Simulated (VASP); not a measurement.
# A VASP study of Germanium (r2SCAN): structure first, properties next

How well does r2SCAN reproduce what experiment finds for Germanium? The cell is relaxed first, and properties follow on it. The steps: full relaxation (r2SCAN), single point with fields (r2SCAN), bands along the symmetry lines (r2SCAN), total and projected DOS (r2SCAN), vibrations at Γ (r2SCAN), independent-particle dielectric function (r2SCAN), bands along the symmetry lines (r2SCAN + SOC), bands along the symmetry lines (HSE06) and band structure (TB-mBJ). Left out of this account: 1 further run (core levels: core levels are not valid at this level). The start is a cell from a database of measured crystal structures.

Main program and level: VASP 6.6.1; r2SCAN; plane waves and PAW (Ge_d), in the first sound run; inputs show where later runs differ.

**What experiment says.**

“Evidence for spin-to-charge conversion by Rashba coupling in metallic states at the Fe/Ge(111) interface” (2016, pmc:5171917) quotes from earlier work for Ge, diamond (bulk germanium, literature value): lattice constant a (cubic lattice constant, quoted experimental value) 5.657 Å [quoted experimental value, passing remark in the paper's theory part; no source or …].

“Electronic and optical properties of SixGe1-x-ySny alloys lattice-matched to Ge” (2021, arxiv:2109.02782) reports for Ge, diamond, by photoreflectance (Ge reference, 300 K): band gap (direct gap E0 (Gamma7c-Gamma8v)) 0.807 eV [room temperature; average of 10 fitting runs of the PR spectrum].

“Acceptor defects in polycrystalline Ge layers evaluated using linear regression analysis” (2022, pmc:9440008) quotes from earlier work for Ge, diamond cubic (single-crystal Ge wafer used as reference): Raman mode (Ge-Ge optical phonon peak at zone centre) 300 cm⁻¹ [reference value quoted for a single-crystal Ge substrate; passage does not show it was …].

## 1. The structure

Before any relaxation, the start is as follows. The structure is cubic, space group Fd-3m (No. 227). The conventional cell has a = 5.658 Å, b = 5.658 Å, c = 5.658 Å, α = 90.00°, β = 90.00°, γ = 90.00°. Nearest to Ge lie 4 Ge at 2.45 Å.

As a file:

```cif
data_structure
_symmetry_space_group_name_H-M 'P 1'
_symmetry_Int_Tables_number 1
_cell_length_a 4.0007
_cell_length_b 4.0007
_cell_length_c 4.0007
_cell_angle_alpha 60.000
_cell_angle_beta 60.000
_cell_angle_gamma 60.000
_cell_volume 45.28
loop_
_atom_site_label
_atom_site_type_symbol
_atom_site_fract_x
_atom_site_fract_y
_atom_site_fract_z
_atom_site_occupancy
Ge1 Ge 0.00000 0.00000 0.00000 1
Ge2 Ge 0.25000 0.25000 0.25000 1
```

## 2. Full relaxation (r2SCAN)

The start need not lie at this functional's minimum. ISIF = 3 frees volume, shape and positions, and EDIFFG sets the threshold on forces and stress at which the search stops. r2SCAN adds the kinetic-energy density, costs more than a GGA and is run with LASPH.

Input file INCAR:

```
SYSTEM = Ge
PREC = Accurate
ENCUT = 410
EDIFF = 1E-06
NELM = 100
ISMEAR = 0
SIGMA = 0.05
LREAL = .FALSE.
ALGO = Normal
METAGGA = R2SCAN
LASPH = .TRUE.
NBANDS = 20
LORBIT = 11
LWAVE = .FALSE.
LCHARG = .FALSE.
KPAR = 2
IBRION = 2
NSW = 60
ISIF = 3
EDIFFG = -0.01
```

Input file POSCAR:

```
Ge
1.0
    0.0000000000      2.8289100000      2.8289100000
    2.8289100000      0.0000000000      2.8289100000
    2.8289100000      2.8289100000      0.0000000000
Ge
2
Direct
    0.0000000000      0.0000000000      0.0000000000
    0.2500000000      0.2500000000      0.2500000000
```

Input file KPOINTS:

```
Automatic mesh
0
Gamma
6 6 6
0 0 0
```

PAW data sets: Ge_d (PBE family, release 64).

On the command line:

```bash
> mpirun -np 2 vasp_std
```

The program printed:

```text
[banner, memory and clock lines left out]
running    2 mpi-ranks, on    1 nodes
 distrk:  each k-point on    1 cores,    2 groups
 distr:  one band on    1 cores,    1 groups

 POSCAR found type information on POSCAR Ge
 POSCAR found :  1 types and       2 ions
|                                                                             |
|               ----> ADVICE to this user running VASP <----                  |
|                                                                             |
|     You enforced a specific xc type in the INCAR file but a different       |
|     [... a line on the potential file left out ...]
|     I HOPE YOU KNOW WHAT YOU ARE DOING!                                     |
|                                                                             |

 LDA part: xc-table for (None), standard interpolation
 POSCAR, INCAR and KPOINTS ok, starting setup
 FFT: planning ... GRIDC
 FFT: planning ... GRID_SOFT
 FFT: planning ... GRID
 WAVECAR not read
 entering main loop
       N       E                     dE             d eps       ncg     rms          rms(c)
DAV:   1     0.151177467628E+03    0.15118E+03   -0.13330E+04   672   0.344E+03
DAV:   2    -0.607131896290E+01   -0.15725E+03   -0.15319E+03   640   0.552E+02
DAV:   3    -0.296333062258E+02   -0.23562E+02   -0.23365E+02   712   0.138E+02
DAV:   4    -0.303825127387E+02   -0.74921E+00   -0.74873E+00   708   0.292E+01
DAV:   5    -0.303956481039E+02   -0.13135E-01   -0.13135E-01   748   0.414E+00    0.339E+00
DAV:   6    -0.277179834027E+02    0.26777E+01   -0.30978E-01   684   0.955E+00    0.197E+00
DAV:   7    -0.276995393692E+02    0.18444E-01   -0.10617E-01   804   0.429E+00    0.264E-01
DAV:   8    -0.276988635335E+02    0.67584E-03   -0.51563E-03   840   0.123E+00    0.106E-01
DAV:   9    -0.276990023698E+02   -0.13884E-03   -0.80323E-03   832   0.184E+00    0.683E-02
DAV:  10    -0.276987563014E+02    0.24607E-03   -0.54251E-04   812   0.423E-01    0.324E-02
DAV:  11    -0.276986729481E+02    0.83353E-04   -0.40245E-04   872   0.387E-01    0.745E-03
DAV:  12    -0.276986756699E+02   -0.27217E-05   -0.21325E-05   800   0.711E-02    0.355E-03
DAV:  13    -0.276986799086E+02   -0.42388E-05   -0.83664E-07   444   0.106E-02    0.166E-03
DAV:  14    -0.276986799582E+02   -0.49596E-07   -0.42713E-07   384   0.122E-02
   1 F= -.27698680E+02 E0= -.27698680E+02  d E =-.276987E+02
 curvature:   0.00 expect dE= 0.000E+00 dE for cont linesearch  0.000E+00
 trial: gam= 0.00000 g(F)=  0.190E-41 g(S)=  0.329E-03 ort = 0.000E+00 (trialstep = 0.100E+01)
 search vector abs. value=  0.329E-03
 bond charge predicted
       N       E                     dE             d eps       ncg     rms          rms(c)
DAV:   1    -0.277058772515E+02   -0.71973E-02   -0.93209E-02   872   0.602E+00    0.500E-01
DAV:   2    -0.277006280489E+02    0.52492E-02   -0.61367E-03   824   0.154E+00    0.253E-01
DAV:   3    -0.276988218949E+02    0.18062E-02   -0.27459E-03   852   0.916E-01    0.587E-02
DAV:   4    -0.276987216699E+02    0.10022E-03   -0.29364E-04   832   0.336E-01    0.137E-02
DAV:   5    -0.276987245649E+02   -0.28950E-05   -0.18372E-05   832   0.774E-02    0.963E-03
DAV:   6    -0.276987298070E+02   -0.52422E-05   -0.18432E-06   436   0.284E-02    0.324E-04
DAV:   7    -0.276987298046E+02    0.24447E-08   -0.19674E-07   376   0.462E-03
   2 F= -.27698730E+02 E0= -.27698730E+02  d E =-.498464E-04
 trial-energy change:   -0.000050  1 .order   -0.000088   -0.000329    0.000153
 step:   0.5663(harm=  0.6820)  dis= 0.00000  next Energy=   -27.698766 (dE=-0.861E-04)
 bond charge predicted
       N       E                     dE             d eps       ncg     rms          rms(c)
DAV:   1    -0.277000976654E+02   -0.13679E-02   -0.17367E-02   872   0.257E+00    0.217E-01
DAV:   2    -0.276991173521E+02    0.98031E-03   -0.11595E-03   828   0.673E-01    0.110E-01
DAV:   3    -0.276987987936E+02    0.31856E-03   -0.50739E-04   856   0.395E-01    0.258E-02
DAV:   4    -0.276987720625E+02    0.26731E-04   -0.54648E-05   836   0.145E-01    0.586E-03
DAV:   5    -0.276987702054E+02    0.18571E-05   -0.31142E-06   544   0.331E-02    0.370E-03
DAV:   6    -0.276987682338E+02    0.19716E-05   -0.40270E-07   380   0.110E-02    0.463E-04
DAV:   7    -0.276987681513E+02    0.82489E-07   -0.88441E-08   356   0.313E-03
   3 F= -.27698768E+02 E0= -.27698768E+02  d E =-.881931E-04
 curvature:  -0.30 expect dE=-0.183E-05 dE for cont linesearch -0.183E-05
 trial: gam=-0.11847 g(F)=  0.156E-42 g(S)=  0.620E-05 ort = 0.451E-04 (trialstep = 0.913E+00)
 search vector abs. value=  0.117E-06
 reached required accuracy - stopping structural energy minimisation
```

Wall time 31 s (2 MPI ranks of Intel Xeon 6975P-C (Granite Rapids), shared host); peak memory 0.29 GiB; 60 s of CPU time.

Lines that name or quote the potential files are left out of all logs, and their timing lines are given in words.

From OUTCAR (step 2):

```text
ion  position               nearest neighbor table
   1  0.000  0.000  0.000-   2 2.45   2 2.45   2 2.45   2 2.45
   2  0.250  0.250  0.250-   1 2.45   1 2.45   1 2.45   1 2.45

  LATTYP: Found a face centered cubic cell.
 ALAT       =     5.6578200000

 Subroutine GETGRP returns: Found 48 space group operations
 (whereof 24 operations were pure point group operations)

The static configuration has the point symmetry T_d .
 The point group associated with its full space group is O_h .

 Found     16 irreducible k-points:

   k-points           NKPTS =     16   k-points in BZ     NKDIM =     16   number of bands    NBANDS=     20

   dimension x,y,z NGX =    28 NGY =   28 NGZ =   28
   dimension x,y,z NGXF=    56 NGYF=   56 NGZF=   56

   ENCUT  =  410.0 eV  30.13 Ry    5.49 a.u.   6.61  6.61  6.61*2*pi/ulx,y,z

   NELECT =      28.0000    total number of electrons

 k-points in reciprocal lattice and weights: Automatic mesh
   0.00000000  0.00000000  0.00000000       0.005
   0.16666667  0.00000000  0.00000000       0.037
   0.33333333  0.00000000  0.00000000       0.037
   0.50000000  0.00000000  0.00000000       0.019
   0.16666667  0.16666667  0.00000000       0.028
   0.33333333  0.16666667  0.00000000       0.111
   0.50000000  0.16666667  0.00000000       0.111
  -0.33333333  0.16666667  0.00000000       0.111
  -0.16666667  0.16666667  0.00000000       0.056
[...]
-0.33333333  0.33333333  0.16666667       0.111
  -0.33333333  0.50000000  0.16666667       0.056

 average (electrostatic) potential at core
       1 -79.4579       2 -79.4579

 E-fermi :   4.9730

 k-point     1 :       0.0000    0.0000    0.0000
  band No.  band energies     occupation
    ...
     10     -20.4306      2.00000
     11      -8.5015      2.00000
     12       4.7800      2.00000
     13       4.7801      2.00000
     14       4.7801      2.00000
     15       5.1581      0.00000
     16       7.4910      0.00000
     17       7.4911      0.00000
     18       7.4911      0.00000
     19      11.8294      0.00000
    ...

 k-point     2 :       0.1667    0.0000    0.0000
  band No.  band energies     occupation
    ...
     10     -20.4189      2.00000
     11      -8.1493      2.00000
     12       1.5769      2.00000
     13       4.2321      2.00000
     14       4.2322      2.00000
     15       5.9906      0.00000
     16       8.2192      0.00000
     17       8.2193      0.00000
     18       9.2823      0.00000
     19      13.2088      0.00000
    ...

 k-point     3 :       0.3333    0.0000    0.0000
  band No.  band energies     occupation
    ...
     10     -20.4094      2.00000
     11      -7.1731      2.00000
     12      -1.4917      2.00000
     13       3.5517      2.00000
     14       3.5518      2.00000
     15       5.4414      0.00000
     16       8.7966      0.00000
     17       8.7967      0.00000
     18      12.3012      0.00000
     19      13.2412      0.00000
    ...

  Total        0.0092529      0.0092529      0.0092529     -0.0000000      0.0000000     -0.0000000
  in kB        0.3265146      0.3265146      0.3265146     -0.0000000      0.0000000     -0.0000000
  external PRESSURE =       0.3265146 kB  Pullay stress =       0.0000000 kB

  energy-cutoff  :      410.00
  volume of cell :       45.40
      direct lattice vectors                 reciprocal lattice vectors
    -0.000000000  2.831513572  2.831513572    -0.176584003  0.176584003  0.176584003
     2.831513572  0.000000000  2.831513572     0.176584003 -0.176584003  0.176584003
     2.831513572  2.831513572  0.000000000     0.176584003  0.176584003 -0.176584003

 POSITION                                       TOTAL-FORCE (eV/Angst)
 -----------------------------------------------------------------------------------
      0.00000      0.00000      0.00000         0.000000      0.000000      0.000000
      1.41576      1.41576      1.41576        -0.000000     -0.000000     -0.000000
 -----------------------------------------------------------------------------------
    total drift:                                0.000000      0.000000      0.000000

  FREE ENERGIE OF THE ION-ELECTRON SYSTEM (eV)
  ---------------------------------------------------
  free  energy   TOTEN  =       -27.6987681513 eV

  energy  without entropy=      -27.6987681510  energy(sigma->0) =      -27.69876815

 reached required accuracy - stopping structural energy minimisation

 total charge
# of ion       s       p       d       tot
------------------------------------------
    1        1.098   1.296  10.022  12.416
    2        1.098   1.296  10.022  12.416
--------------------------------------------------
tot          2.196   2.592  20.044  24.833

[... 3 further parts left out ...]
```

The gap is read on the k-mesh alone, so it is an upper bound where the band edges lie off the mesh. The PAW data sets were made with PBE, which is usual practice but a small mismatch for other functionals. The run keeps the 48 symmetry operations of its start, so it cannot find a distortion of lower symmetry.

Little changed from the start: no atom moved by 0.005 Å and no cell edge by 0.1 %.

This step gave:

| Quantity | Value |
| --- | --- |
| electrons | 28 |
| bands | 20 |
| irreducible k-points | 16 |
| symmetry operations | 48 |
| free energy (TOTEN) | -27.70 eV |
| Fermi energy | 4.973 eV |
| pressure | 0.03265 GPa |
| metallic | no |
| valence top at k | 0, 0, 0 |
| conduction bottom at k | 0, 0, 0 |
| least direct gap at k | 0, 0, 0 |
| SCF cycles over all ionic steps | 28 |
| gap on the k-mesh | 0.3780 eV |
| least direct gap on the k-mesh | 0.3780 eV |

It ends with forces that vanish by symmetry and a pressure of 0.03 GPa. The volume lies +0.3 % from that of the database's start.

(Part 1 of 6 ends here.)

[Lines on the potential files, build, host, timing and source positions are cut from VASP's logs without a mark.]

[Logs are printed without paths, hosts, clocks, repeated set-up lines and the standing remarks that a program may print on its own settings, such as how far it seeks lower states.]

[Hosts, paths, dates, database ids (printed as entryN), source tags and the programs' standing remarks are cut or masked in the printed files.]

[A measured line is paired with the nearest computed mode of its activity, which favours agreement.]

[In band tables of VASP the shares of atoms and orbitals are scaled to a sum of 1 inside the atoms' spheres.]
